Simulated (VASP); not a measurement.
# MoRh (P-6m2) in VASP: further runs, part 3 of 3

VASP 6.6.1. Earlier steps stand in the parts before.

### Step 5. Single point, PBEsol

This run uses another cell than the first one, of 15.01 Å³/atom, 1.087 times its volume.

The input, INCAR:

```
PREC     = Accurate       # precision mode
ENCUT    = 520            # plane-wave cutoff, eV
EDIFF    = 1E-6           # SCF threshold, eV
ISMEAR   = 1              # smearing method
SIGMA    = 0.05           # smearing width, eV
LREAL    = F              # projectors in reciprocal space
LASPH    = T              # aspherical terms in the spheres
NELM     = 60             # most SCF steps
ALGO     = Normal         # electronic algorithm
ISIF     = 2              # what is computed and relaxed
LWAVE    = F              # write WAVECAR
LCHARG   = F              # write CHGCAR
GGA      = PS             # functional
NBANDS   = 22             # bands
```

The input, KPOINTS:

```
Automatic mesh
0
Gamma
  12 12 7
```

The input, POSCAR:

```
MoRh
1.0
    2.7954330000      0.0000000000      0.0000000000
   -1.3977160000      2.4209160000      0.0000000000
    0.0000000000      0.0000000000      4.4373670000
Mo Rh
1 1
Direct
    0.0000000000      0.0000000000      0.5000000000
    0.3333333333      0.6666666667      0.0000000000
```

Potentials or basis: VASP PAW PBE potentials, release 64 (Mo_sv, Rh_pv).

Launch:

```
> cat potpaw_PBE.64/Mo_sv/POTCAR potpaw_PBE.64/Rh_pv/POTCAR > POTCAR
> mpirun -np 1 vasp_std > vasp.out
```

OUTCAR:

```text
PREC = Accurate
   ENCUT = 520
   EDIFF = 1E-6
   ISMEAR = 1
   LREAL = F
   LASPH = T
   NELM = 60
   ISIF = 2
   GGA = PS

 ion  position               nearest neighbor table
   1  0.000  0.000  0.500-   2 2.74   2 2.74   2 2.74   2 2.74   2 2.74   2 2.74
   2  0.333  0.667  0.000-   1 2.74   1 2.74   1 2.74   1 2.74   1 2.74   1 2.74

  LATTYP: Found a hexagonal cell.
 ALAT       =     2.7954330000
 C/A-ratio  =     1.5873630311

  Lattice vectors:

 A1 = (   2.7954330000,   0.0000000000,   0.0000000000)
 A2 = (  -1.3977160000,   2.4209160000,   0.0000000000)
 A3 = (   0.0000000000,   0.0000000000,   4.4373670000)

Analysis of symmetry for initial positions (statically):
=====================================================================
 Subroutine PRICEL returns:
 Original cell was already a primitive cell.

 Routine SETGRP: Setting up the symmetry group for a
 hexagonal supercell.

 Subroutine GETGRP returns: Found 12 space group operations
 (whereof 12 operations were pure point group operations)
 out of a pool of 24 trial point group operations.

The static configuration has the point symmetry D_3h.

Analysis of symmetry for dynamics (positions and initial velocities):
=====================================================================
 Subroutine PRICEL returns:
 Original cell was already a primitive cell.

 Routine SETGRP: Setting up the symmetry group for a
 hexagonal supercell.

 Subroutine GETGRP returns: Found 12 space group operations
 (whereof 12 operations were pure point group operations)
 out of a pool of 24 trial point group operations.

The dynamic configuration has the point symmetry D_3h.

 Subroutine INISYM returns: Found 12 space group operations
 (whereof 12 operations are pure point group operations),
 and found     1 'primitive' translations

----------------------------------------------------------------------------------------

                                     Primitive cell

  volume of cell :      30.0299

  direct lattice vectors                    reciprocal lattice vectors
     2.795433000  0.000000000  0.000000000     0.357726334  0.206533321  0.000000000
    -1.397716000  2.420916000  0.000000000     0.000000000  0.413066790  0.000000000
     0.000000000  0.000000000  4.437367000     0.000000000  0.000000000  0.225358867

  length of vectors
     2.795433000  2.795432756  4.437367000     0.413066754  0.413066790  0.225358867

  position of ions in fractional coordinates (direct lattice)
     0.000000000  0.000000000  0.500000000
     0.333333333  0.666666667  0.000000000

  ion indices of the primitive-cell ions
   primitive index   ion index
                 1           1
                 2           2

----------------------------------------------------------------------------------------

 KPOINTS: Automatic mesh

Automatic generation of k-mesh.
 Grid dimensions read from file:
 generate k-points for:   12   12    7

 Generating k-lattice:

  Cartesian coordinates                     Fractional coordinates (reciprocal lattice)
     0.029810528  0.017211110  0.000000000     0.083333333 -0.000000000  0.000000000
     0.000000000  0.034422232  0.000000000     0.000000000  0.083333333  0.000000000
     0.000000000  0.000000000  0.032194124     0.000000000  0.000000000  0.142857143

  Length of vectors
     0.034422229  0.034422232  0.032194124

  Shift w.r.t. Gamma in fractional coordinates (k-lattice)
     0.000000000  0.000000000  0.000000000

 Subroutine IBZKPT returns following result:
 ===========================================

 Found     76 irreducible k-points:

 Following reciprocal coordinates:
            Coordinates               Weight
  0.000000  0.000000  0.000000      1.000000
  0.083333  0.000000  0.000000      6.000000
  0.166667  0.000000  0.000000      6.000000
  0.250000  0.000000  0.000000      6.000000
  0.333333  0.000000  0.000000      6.000000
  0.416667  0.000000  0.000000      6.000000
[... 16 lines left out ...]
  0.250000  0.000000  0.142857     12.000000
  0.333333  0.000000  0.142857     12.000000
 [... further k-points ...]
   k-points           NKPTS =     76   k-points in BZ     NKDIM =     76   number of bands    NBANDS=     22
   number of dos      NEDOS =    301   number of ions     NIONS =      2
   total plane-waves  NPLWV =  20736
   dimension x,y,z NGX =    24 NGY =   24 NGZ =   36
   dimension x,y,z NGXF=    48 NGYF=   48 NGZF=   72
   ions per type =               1   1
   NGX,Y,Z   is equivalent  to a cutoff of  14.27, 14.27, 13.49 a.u.
   NGXF,Y,Z  is equivalent  to a cutoff of  28.55, 28.55, 26.97 a.u.
 SYSTEM =  unknown system
   PREC   = accura    normal or accurate (medium, high low for compatibility)
   ISTART =      0    job   : 0-new  1-cont  2-samecut
   ICHARG =      2    charge: 1-file 2-atom 10-const
   ISPIN  =      1    spin polarized calculation?
   LNONCOLLINEAR =      F non collinear calculations
   LSORBIT =      F    spin-orbit coupling
   LASPH  =      T    aspherical Exc in radial PAW
   ENCUT  =  520.0 eV  38.22 Ry    6.18 a.u.   5.20  5.20  8.25*2*pi/ulx,y,z
   NELM   =     60;   NELMIN=  2; NELMDL= -5     # of ELM steps
   EDIFF  = 0.1E-05   stopping-criterion for ELM
   LREAL  =      F    real-space projection
   EDIFFG = 0.1E-04   stopping-criterion for IOM
   NSW    =      0    number of steps for IOM
   IBRION =     -1    ionic relax: 0-MD 1-quasi-New 2-CG
   NFREE  =      0    steps in history (QN), initial steepest desc. (CG)
   ISIF   =      2    stress and relaxation
   ISYM   =      2    0-nonsym 1-usesym 2-fastsym
   POTIM  = 0.5000    time-step for ionic-motion
   TEBEG  =    0.0;   TEEND  =   0.0 temperature during run
   PSTRESS=    0.0 pullay stress
   NELECT =      29.0000    total number of electrons
   NUPDOWN=      -1.0000    fix difference up-down
   EMIN   =  10.00;   EMAX   =-10.00  energy-range for DOS
   EFERMI =   0.00;   METHOD = LEGACY
   ISMEAR =     1;   SIGMA  =   0.05  broadening in eV -4-tet -1-fermi 0-gaus
   EFERMI_NEDOS =   21; number of points for ismear=-14 and -15
   IALGO  =     38    algorithm
   IMIX   =      4    mixing-type and parameters
     AMIX     =   0.40;   BMIX     =  1.00
     AMIX_MAG =   1.60;   BMIX_MAG =  1.00
  volume/ion in A,a.u.               =      15.01       101.33
  Fermi-wavevector in a.u.,A,eV,Ry     =   1.618165  3.057888 35.626279  2.618458
  Thomas-Fermi vector in A             =   2.712472
   LORBIT       =      0    0 simple, 1 ext, 2 COOP (PROOUT), +10 PAW based schemes
   GGA     = PS    functional components
   LHFCALC =     F    Hartree Fock is set to
   AEXX    =    0.0000 exact exchange contribution
   IVDW    =     0    specifies the selected vdW correction
   LEPSILON=     F    determine dielectric tensor
   LRPA    =     F    only Hartree local field effects (RPA)
 non-spin polarized calculation
 Methfessel and Paxton  Order N= 1 SIGMA  =   0.05
  energy-cutoff  :      520.00
  volume of cell :       30.03
 maximum number of plane-waves:       820
 NGX is ok and might be reduce to    24
   NGX = 11   NGY = 11   NGZ = 17

 number of electron      29.0000001 magnetization

 Free energy of the ion-electron system (eV)
  ---------------------------------------------------
  ext. energy  EPLUGINS =         0.00000000
  ---------------------------------------------------
  free energy    TOTEN  =       -20.09241715 eV

  energy without entropy =      -20.09289297  energy(sigma->0) =      -20.09257576

 E-fermi :  11.6415     XC(G=0): -13.7122

 val. band max:       11.6126392979   @ k =   0.3333   0.2500   0.4286
 cond. band min:      11.6621187346   @ k =   0.4167   0.0000   0.2857
 fundamental gap:      0.0494794367
 Fermi energy:        11.6414973189

 k-point     1 :       0.0000    0.0000    0.0000
  band No.  band energies     occupation
      1     -49.2382      2.00000
      2     -35.0159      2.00000
      3     -34.7087      2.00000
      4     -34.7087      2.00000
      5     -23.3981      2.00000
      6     -22.6936      2.00000
[... 14 lines left out ...]
     21      25.5665      0.00000
     22      28.2453      0.00000
[... 552 lines left out ...]
  band No.  band energies     occupation
      1     -49.1102      2.00000
      2     -34.9930      2.00000
      3     -34.9683      2.00000
      4     -34.7782      2.00000
      5     -23.5352      2.00000
      6     -23.2941      2.00000
[... 14 lines left out ...]
     21      23.4833      0.00000
     22      26.4097      0.00000

 [... further k-points ...]

------------------------ aborting loop because EDIFF is reached ----------------------------------------

  FORCE on cell =-STRESS in cart. coord.  units (eV):
  Direction    XX          YY          ZZ          XY          YZ          ZX
  --------------------------------------------------------------------------------------
  -------------------------------------------------------------------------------------
  Total       -2.5606683     -2.5606683     -1.9323071     -0.0000005      0.0000000     -0.0000000
  in kB     -136.6185732   -136.6185740   -103.0938070     -0.0000282      0.0000000     -0.0000000
  external PRESSURE =    -125.4436514 kB  Pullay stress =       0.0000000 kB

 VOLUME and BASIS-vectors are now :
 -----------------------------------------------------------------------------
  energy-cutoff  :      520.00
  volume of cell :       30.03
      direct lattice vectors                 reciprocal lattice vectors
     2.795433000  0.000000000  0.000000000     0.357726334  0.206533321  0.000000000
    -1.397716000  2.420916000  0.000000000     0.000000000  0.413066790  0.000000000
     0.000000000  0.000000000  4.437367000     0.000000000  0.000000000  0.225358867

 POSITION                                       TOTAL-FORCE (eV/Angst)
 -----------------------------------------------------------------------------------
      0.00000      0.00000      2.21868         0.000000      0.000000      0.000000
      0.00000      1.61394      0.00000        -0.000000      0.000000      0.000000
 -----------------------------------------------------------------------------------
    total drift:                                0.000002     -0.000000     -0.000000

  FREE ENERGIE OF THE ION-ELECTRON SYSTEM (eV)
  ---------------------------------------------------
  free  energy   TOTEN  =       -20.0924171517 eV

  energy  without entropy=      -20.0928929677  energy(sigma->0) =      -20.09257576
```

Wall time 31 s (1 thread of Intel Xeon Platinum 8259CL at 2.50GHz (Skylake/Cascade Lake), shared host); peak memory 0.18 GiB.

What came out:

```yaml
Free_energy: -20.0924 eV
Pressure: -12.5 GPa
```

Levels at points of the mesh, in eV from the Fermi level:
```tsv
k point	band 12	band 13	band 14	band 15	band 16	band 17	band 18	band 19
(0.00, 0.00, 0.00)	-1.83	-1.43	-1.43	-0.52	-0.52	1.31	2.46	2.46
(0.50, 0.00, 0.00)	-1.65	-1.50	-0.82	0.33	2.74	3.80	4.16	6.68
```

Caveat: the PAW data sets were made with another functional, which shifts forces and pressure a little.

### Step 6. Single point, PBEsol

This run uses another cell than the first one, of 15.42 Å³/atom, 1.116 times its volume.

The input, INCAR:

```
PREC = Accurate
ENCUT = 520
EDIFF = 1E-7
ISMEAR = 1
SIGMA = 0.05
LREAL = F
LASPH = T
NELM = 60
ALGO = Normal
ISIF = 2
LWAVE = F
LCHARG = F
GGA = PS
NBANDS = 22
```

KPOINTS is that of step 5.

The input, POSCAR:

```
MoRh
1.0
    2.8200636348      0.0000000000      0.0000000000
   -1.4100313130      2.4422467555      0.0000000000
    0.0000000000      0.0000000000      4.4764647590
Mo Rh
1 1
Direct
    0.0000000000      0.0000000000      0.5000000000
    0.3333333333      0.6666666667      0.0000000000
```

Potentials or basis: VASP PAW PBE potentials, release 64 (Mo_sv, Rh_pv).

Launch:

```
> cat potpaw_PBE.64/Mo_sv/POTCAR potpaw_PBE.64/Rh_pv/POTCAR > POTCAR
> mpirun -np 1 vasp_std > vasp.out
```

Wall time 33 s (1 thread of Intel Xeon Platinum 8259CL at 2.50GHz (Skylake/Cascade Lake), shared host); peak memory 0.19 GiB.

It converged, with:

| Property | Result |
| --- | --- |
| Free energy | -20.0156 eV |
| Pressure | -18.2 GPa |

Stress tensor (GPa, compression positive):
```
-19.16   0.00   0.00
  0.00 -19.16   0.00
  0.00   0.00 -16.43
```

Levels at points of the mesh, in eV from the Fermi level:
| k point | band 11 | band 12 | band 13 | band 14 | band 15 | band 16 | band 17 | band 18 | band 19 | band 20 |
| --- | --- | --- | --- | --- | --- | --- | --- | --- | --- | --- |
| (0.00, 0.00, 0.00) | -2.48 | -1.76 | -1.37 | -1.37 | -0.48 | -0.48 | 1.27 | 2.38 | 2.38 | 9.67 |
| (0.50, 0.00, 0.00) | -2.52 | -1.61 | -1.44 | -0.78 | 0.31 | 2.64 | 3.66 | 4.02 | 6.49 | 10.10 |

Caveat: the PAW data sets were made with another functional, which shifts forces and pressure a little.

### Step 7. Summary

```tsv
cell	gap on the mesh (eV)	pressure (GPa)
a = 2.719, b = 2.719, c = 4.316 Å, angles 90.0, 90.0, 120.0°, 2 atoms	none	11.1
a = 2.745, b = 2.745, c = 4.357 Å, angles 90.0, 90.0, 120.0°, 2 atoms	none	2.0
a = 2.770, b = 2.770, c = 4.398 Å, angles 90.0, 90.0, 120.0°, 2 atoms	none	-5.9
a = 2.795, b = 2.795, c = 4.437 Å, angles 90.0, 90.0, 120.0°, 2 atoms	none	-12.5
a = 2.820, b = 2.820, c = 4.476 Å, angles 90.0, 90.0, 120.0°, 2 atoms	none	-18.2
```

Alike in all rows: task single point; level PBEsol; potentials or basis VASP PAW PBE potentials, release 64 (Mo_sv, Rh_pv); no spin polarisation; k mesh 12 × 12 × 7; cutoff (eV) 520; smearing methfessel-paxton 0.05 eV.

Caveats: the PAW data sets were made with another functional, which shifts forces and pressure a little.

Absolute energies hang on the potentials; compare differences alone.
